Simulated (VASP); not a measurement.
# SnAu5 (R32) in VASP: a series of runs, part 3 of 3

VASP 6.6.1.

## (6) Relaxation of cell and atoms, r2SCAN

Input file INCAR:

```
ALGO = Normal
EDIFF = 1E-6
EDIFFG = -0.01
ENCUT = 600
IBRION = 2
ISIF = 3
ISMEAR = 1
KPAR = 2
LASPH = T
LCHARG = F
LMIXTAU = T
LREAL = F
LWAVE = F
METAGGA = R2SCAN
NELM = 80
NSW = 90
PREC = Accurate
SIGMA = 0.1
```

Input file KPOINTS:

```
k-points
0
Gamma
  9 9 9
```

Input file POSCAR:

```
SnAu5
1.0
    2.5460000000      1.4699337854      4.7776666667
   -2.5460000000      1.4699337854      4.7776666667
    0.0000000000     -2.9398675707      4.7776666667
Sn Au
1 5
Direct
    0.0000000000      0.0000000000      0.0000000000
    0.6693000000      0.6693000000      0.6693000000
    0.3307000000      0.3307000000      0.3307000000
    0.5000000000      0.1736500000      0.8263500000
    0.8263500000      0.5000000000      0.1736500000
    0.1736500000      0.8263500000      0.5000000000
```

Potentials or basis: VASP PAW PBE potentials, release 64 (Sn_d, Au).

Command:

```bash
$ cat potpaw_PBE.64/Sn_d/POTCAR potpaw_PBE.64/Au/POTCAR > POTCAR
$ mpirun -np 2 vasp_std > vasp.out
```

OUTCAR:

```text
EDIFF = 1E-6
   EDIFFG = -0.01
   ENCUT = 600
   IBRION = 2
   ISIF = 3
   ISMEAR = 1
   LASPH = T
   LREAL = F
   METAGGA = R2SCAN
   NELM = 80
   NSW = 90
   PREC = Accurate

 ion  position               nearest neighbor table
   1  0.000  0.000  0.000-   2 2.94   2 2.94   3 2.94   3 2.94   2 2.94   3 2.94   6 2.94   6 2.94
                             5 2.94   4 2.94   4 2.94   5 2.94
   2  0.669  0.669  0.669-   5 2.91   4 2.91   6 2.91   1 2.94   1 2.94   1 2.94   3 2.94   3 2.94
                             3 2.94   5 2.94   6 2.94   4 2.94
   3  0.331  0.331  0.331-   4 2.91   5 2.91   6 2.91   1 2.94   1 2.94   1 2.94   2 2.94   2 2.94
                             2 2.94   4 2.94   6 2.94   5 2.94
   4  0.500  0.174  0.826-   6 2.88   5 2.88   3 2.91   2 2.91   1 2.94   1 2.94   3 2.94   2 2.94
                             6 2.97   5 2.97   5 2.97   6 2.97
   5  0.826  0.500  0.174-   6 2.88   4 2.88   2 2.91   3 2.91   1 2.94   1 2.94   2 2.94   3 2.94
                             6 2.97   4 2.97   4 2.97   6 2.97
   6  0.174  0.826  0.500-   5 2.88   4 2.88   3 2.91   2 2.91   1 2.94   1 2.94   3 2.94   2 2.94
                             5 2.97   4 2.97   4 2.97   5 2.97

  LATTYP: Found a trigonal (rhomboedric) cell.
 ALAT       =     5.6097165803
 COS(alpha) =     0.5880306043

  Lattice vectors:

 A1 = (   2.5460000000,   1.4699337854,   4.7776666667)
 A2 = (  -2.5460000000,   1.4699337854,   4.7776666667)
 A3 = (   0.0000000000,  -2.9398675707,   4.7776666667)

Analysis of symmetry for initial positions (statically):
=====================================================================
 Subroutine PRICEL returns:
 Original cell was already a primitive cell.

 Routine SETGRP: Setting up the symmetry group for a
 trigonal (rhombohedral) supercell.

 Subroutine GETGRP returns: Found  6 space group operations
 (whereof  6 operations were pure point group operations)
 out of a pool of 12 trial point group operations.

The static configuration has the point symmetry D_3 .

Analysis of symmetry for dynamics (positions and initial velocities):
=====================================================================
 Subroutine PRICEL returns:
 Original cell was already a primitive cell.
[... 165 lines left out ...]
  free energy    TOTEN  =      -277.74526353 eV

  energy without entropy =     -277.74424750  energy(sigma->0) =     -277.74492485

------------------------ aborting loop because EDIFF is reached ----------------------------------------

  FORCE on cell =-STRESS in cart. coord.  units (eV):
  Direction    XX          YY          ZZ          XY          YZ          ZX
  --------------------------------------------------------------------------------------
  -------------------------------------------------------------------------------------
  Total        2.7961684      2.7961684      3.0506071      0.0000000      0.0000000      0.0000000
  in kB       41.7590529     41.7590529     45.5589376      0.0000000      0.0000000      0.0000000
  external PRESSURE =      43.0256811 kB  Pullay stress =       0.0000000 kB
[... 101 lines left out ...]
  FREE ENERGIE OF THE ION-ELECTRON SYSTEM (eV)
  ---------------------------------------------------
  free  energy   TOTEN  =      -277.7886872474 eV

  energy  without entropy=     -277.7874825553  energy(sigma->0) =     -277.78828568

[... ionic steps 4 to 7 ...]

--------------------------------------- Ionic step        8  -------------------------------------------

 number of electron      68.9999999 magnetization

------------------------ aborting loop because EDIFF is reached ----------------------------------------
[... 75 lines left out ...]
--------------------------------------- Ionic step       10  -------------------------------------------

 number of electron      68.9999999 magnetization

 Free energy of the ion-electron system (eV)
  ---------------------------------------------------
  ext. energy  EPLUGINS =         0.00000000
  ---------------------------------------------------
  free energy    TOTEN  =      -277.79015332 eV

  energy without entropy =     -277.78886525  energy(sigma->0) =     -277.78972396

 E-fermi :   9.2502     XC(G=0): -13.2003

 val. band max:        9.2434173567   @ k =   0.2222   0.2222  -0.0000
 cond. band min:       9.2521031108   @ k =  -0.4444   0.3333   0.3333
 fundamental gap:      0.0086857541
 Fermi energy:         9.2502032176

 k-point     1 :       0.0000    0.0000    0.0000
  band No.  band energies     occupation
      1     -13.1686      2.00000
      2     -13.1614      2.00000
      3     -13.1614      2.00000
      4     -13.1552      2.00000
      5     -13.1552      2.00000
      6      -1.7729      2.00000
[... 1045 lines left out ...]
     40      15.4804      0.00000
     41      15.8915      0.00000

 [... further k-points ...]

------------------------ aborting loop because EDIFF is reached ----------------------------------------

  FORCE on cell =-STRESS in cart. coord.  units (eV):
  Direction    XX          YY          ZZ          XY          YZ          ZX
  --------------------------------------------------------------------------------------
  -------------------------------------------------------------------------------------
  Total       -0.0423813     -0.0423813      0.0269720      0.0000000      0.0000000     -0.0000000
  in kB       -0.6142576     -0.6142576      0.3909204      0.0000000      0.0000000     -0.0000000
  external PRESSURE =      -0.2791983 kB  Pullay stress =       0.0000000 kB
[... 21 lines left out ...]
  FREE ENERGIE OF THE ION-ELECTRON SYSTEM (eV)
  ---------------------------------------------------
  free  energy   TOTEN  =      -277.7901533201 eV

  energy  without entropy=     -277.7888652463  energy(sigma->0) =     -277.78972396

 reached required accuracy - stopping structural energy minimisation
```

OSZICAR:

```text
N       E                     dE             d eps       ncg     rms          rms(c)
DAV:   1     0.477212664618E+03    0.47721E+03   -0.36999E+04  7492   0.233E+03
DAV:   2    -0.217353067538E+03   -0.69457E+03   -0.66833E+03  7338   0.617E+02
[... 106 lines left out ...]
DAV:   1    -0.277790875609E+03   -0.76342E-03   -0.18265E-02  7458   0.989E-01    0.165E-01
DAV:   2    -0.277790179570E+03    0.69604E-03   -0.17792E-03  7600   0.298E-01    0.660E-02
DAV:   3    -0.277790155892E+03    0.23678E-04   -0.12549E-04  7814   0.828E-02    0.490E-02
DAV:   4    -0.277790125037E+03    0.30855E-04   -0.81958E-05  8636   0.683E-02    0.860E-03
DAV:   5    -0.277790149465E+03   -0.24428E-04   -0.34889E-05  7007   0.399E-02    0.435E-03
DAV:   6    -0.277790153222E+03   -0.37573E-05   -0.40116E-06  5807   0.126E-02    0.226E-03
DAV:   7    -0.277790153320E+03   -0.98208E-07   -0.56715E-07  3584   0.529E-03
  10 F= -.27779015E+03 E0= -.27778972E+03  d E =-.334238E-04
```

CONTCAR:

```text
SnAu5
   1.00000000000000
     2.5681254692301865    1.4827079310169669    4.8385103443562230
    -2.5681254692301865    1.4827079310169669    4.8385103443562230
     0.0000000000000000   -2.9654158619317905    4.8385103443558304
  Sn              Au
     1     5
Direct
     0.0000000000000000    0.0000000000000000    0.0000000000000000
     0.6699024857502204    0.6699024857502204    0.6699024857502203
     0.3300975142497797    0.3300975142497797    0.3300975142497798
     0.4999999999999999    0.1713279267794914    0.8286720732205086
     0.8286720732205087    0.5000000000000001    0.1713279267794914
     0.1713279267794915    0.8286720732205085    0.5000000000000000

  0.00000000E+00  0.00000000E+00  0.00000000E+00
  0.00000000E+00  0.00000000E+00  0.00000000E+00
  0.00000000E+00  0.00000000E+00  0.00000000E+00
  0.00000000E+00  0.00000000E+00  0.00000000E+00
  0.00000000E+00  0.00000000E+00  0.00000000E+00
  0.00000000E+00  0.00000000E+00  0.00000000E+00
```

Run time: 56 min. Hardware: 2 MPI ranks of Intel Xeon 6975P-C (Granite Rapids), shared host; peak memory 0.66 GiB.

Results:

* Free energy: -277.7902 eV
* Relaxed volume: 18.42 Å³/atom
* Relaxed cell: a = 5.675 Å, b = 5.675 Å, c = 5.675 Å, α = 53.81°, β = 53.81°, γ = 53.81°
* Space group after relaxing (to 0.05 Å): R32 (No. 155)
* Energy gained by relaxing: 7.5 meV/atom
* Ionic steps: 10
* Pressure after relaxing: 0.0 GPa
* Largest force after relaxing: 0.004 eV/Å
* Band gap on the k mesh: none (metal or under the smearing width)

Forces on the atoms (eV/Å):
```
Sn   0.000  0.000  0.000
Au   0.000  0.000 -0.002
Au   0.000  0.000  0.002
Au  -0.002  0.004  0.000
Au  -0.002 -0.004  0.000
Au   0.004  0.000  0.000
```

The path:
```
step  energy change (eV)  largest force (eV/Å)  pressure (GPa)  volume (Å³)
   1              0.0000                0.1248            4.30       107.28
   2              0.0210                0.0468           -4.55       114.91
   3             -0.0434                0.0685           -0.06       110.60
   4             -0.0434                0.0694            0.01       110.53
   5             -0.0442                0.0437            0.03       110.51
   6             -0.0448                0.0143            0.05       110.48
   7             -0.0443                0.0467            0.13       110.41
   8             -0.0449                0.0041            0.08       110.46
   9             -0.0448                0.0046           -0.14       110.65
  10             -0.0449                0.0041           -0.03       110.54
```

Final structure:
```cif
data_structure
_symmetry_space_group_name_H-M 'P 1'
_symmetry_Int_Tables_number 1
_cell_length_a 5.6749
_cell_length_b 5.6749
_cell_length_c 5.6749
_cell_angle_alpha 53.813
_cell_angle_beta 53.813
_cell_angle_gamma 53.813
_cell_volume 110.54
loop_
_atom_site_label
_atom_site_type_symbol
_atom_site_fract_x
_atom_site_fract_y
_atom_site_fract_z
_atom_site_occupancy
Sn1 Sn 0.00000 0.00000 0.00000 1
Au1 Au 0.66990 0.66990 0.66990 1
Au2 Au 0.33010 0.33010 0.33010 1
Au3 Au 0.50000 0.17133 0.82867 1
Au4 Au 0.82867 0.50000 0.17133 1
Au5 Au 0.17133 0.82867 0.50000 1
```

Levels at points of the mesh, in eV from the Fermi level:
```
           k point  band 31  band 32  band 33  band 34  band 35  band 36  band 37  band 38  band 39  band 40
(0.00, 0.00, 0.00)    -2.75    -2.13    -0.65     1.35     1.35     1.65     2.20     2.73     2.73     4.08
```

Caveat: the PAW data sets were made with another functional, which shifts forces and pressure a little. The run has no spin-orbit coupling, so splittings on Au are missing.

## (7) Relaxation of cell and atoms, r2SCAN

This run uses another cell than the first one, of 18.42 Å³/atom, 1.030 times its volume.

INCAR, as its differences from that of step 6:

```diff
@@ -1,4 +1,4 @@
 ALGO = Normal
-EDIFF = 1E-6
-EDIFFG = -0.01
+EDIFF = 1E-7
+EDIFFG = -0.005
 ENCUT = 600
```

KPOINTS is that of step 6.

Input file POSCAR:

```
SnAu5                                   
1.0
    2.5681254692      1.4827079310      4.8385103444
   -2.5681254692      1.4827079310      4.8385103444
    0.0000000000     -2.9654158619      4.8385103444
  Sn              Au            
     1     5
Direct
     0.0000000000000000    0.0000000000000000    0.0000000000000000
     0.6699024857502204    0.6699024857502204    0.6699024857502203
     0.3300975142497797    0.3300975142497797    0.3300975142497798
     0.4999999999999999    0.1713279267794914    0.8286720732205086
     0.8286720732205087    0.5000000000000001    0.1713279267794914
     0.1713279267794915    0.8286720732205085    0.5000000000000000
```

Command:

```bash
$ cat potpaw_PBE.64/Sn_d/POTCAR potpaw_PBE.64/Au/POTCAR > POTCAR
$ mpirun -np 2 vasp_std > vasp.out
```

Wall time 35 min (2 MPI ranks of Intel Xeon 6975P-C (Granite Rapids), shared host); peak memory 0.63 GiB.

It converged, with:

- Free energy: -277.7909 eV
- Energy gained by relaxing: 0.0 meV/atom
- Ionic steps: 6
- Pressure after relaxing: 0.0 GPa
- Band gap on the k mesh: none (metal or under the smearing width)

Forces in eV/Å, atoms in the order of the input:
```
Sn   0.000  0.000  0.000
Au   0.000  0.000  0.002
Au   0.000  0.000 -0.002
Au   0.001 -0.002  0.000
Au   0.001  0.002  0.000
Au  -0.002  0.000  0.000
```

Final structure:
```cif
data_structure
_symmetry_space_group_name_H-M 'P 1'
_symmetry_Int_Tables_number 1
_cell_length_a 5.6791
_cell_length_b 5.6791
_cell_length_c 5.6791
_cell_angle_alpha 53.738
_cell_angle_beta 53.738
_cell_angle_gamma 53.738
_cell_volume 110.55
loop_
_atom_site_label
_atom_site_type_symbol
_atom_site_fract_x
_atom_site_fract_y
_atom_site_fract_z
_atom_site_occupancy
Sn1 Sn 0.00000 0.00000 0.00000 1
Au1 Au 0.66989 0.66989 0.66989 1
Au2 Au 0.33011 0.33011 0.33011 1
Au3 Au 0.50000 0.17144 0.82856 1
Au4 Au 0.82856 0.50000 0.17144 1
Au5 Au 0.17144 0.82856 0.50000 1
```

Levels at points of the mesh, in eV from the Fermi level:
```
           k point  band 31  band 32  band 33  band 34  band 35  band 36  band 37  band 38  band 39  band 40
(0.00, 0.00, 0.00)    -2.75    -2.14    -0.65     1.36     1.36     1.63     2.21     2.74     2.74     4.08
```

Caveat: the PAW data sets were made with another functional, which shifts forces and pressure a little. The run has no spin-orbit coupling, so splittings on Au are missing.

## (8) Overview

```tsv
level	potentials or basis	gap on the mesh (eV)	pressure (GPa)	relaxed volume (Å³/atom)
LDA	VASP PAW LDA potentials, release 64 (Sn_d, Au)	none	0.0	-
PBEsol	VASP PAW PBE potentials, release 64 (Sn_d, Au)	none	0.0	17.86
r2SCAN	VASP PAW PBE potentials, release 64 (Sn_d, Au)	none	0.0	18.43
```

Alike in all rows: task relaxation of cell and atoms; no spin polarisation; cell relaxed; k mesh 9 × 9 × 9; cutoff (eV) 600; smearing methfessel-paxton 0.1 eV.

Caveats: the PAW data sets were made with another functional, which shifts forces and pressure a little (some runs); the relaxation stopped at its first step, so nothing moved (some runs).

Total energies depend on the potentials used, so only differences within one code and one set of settings carry meaning.
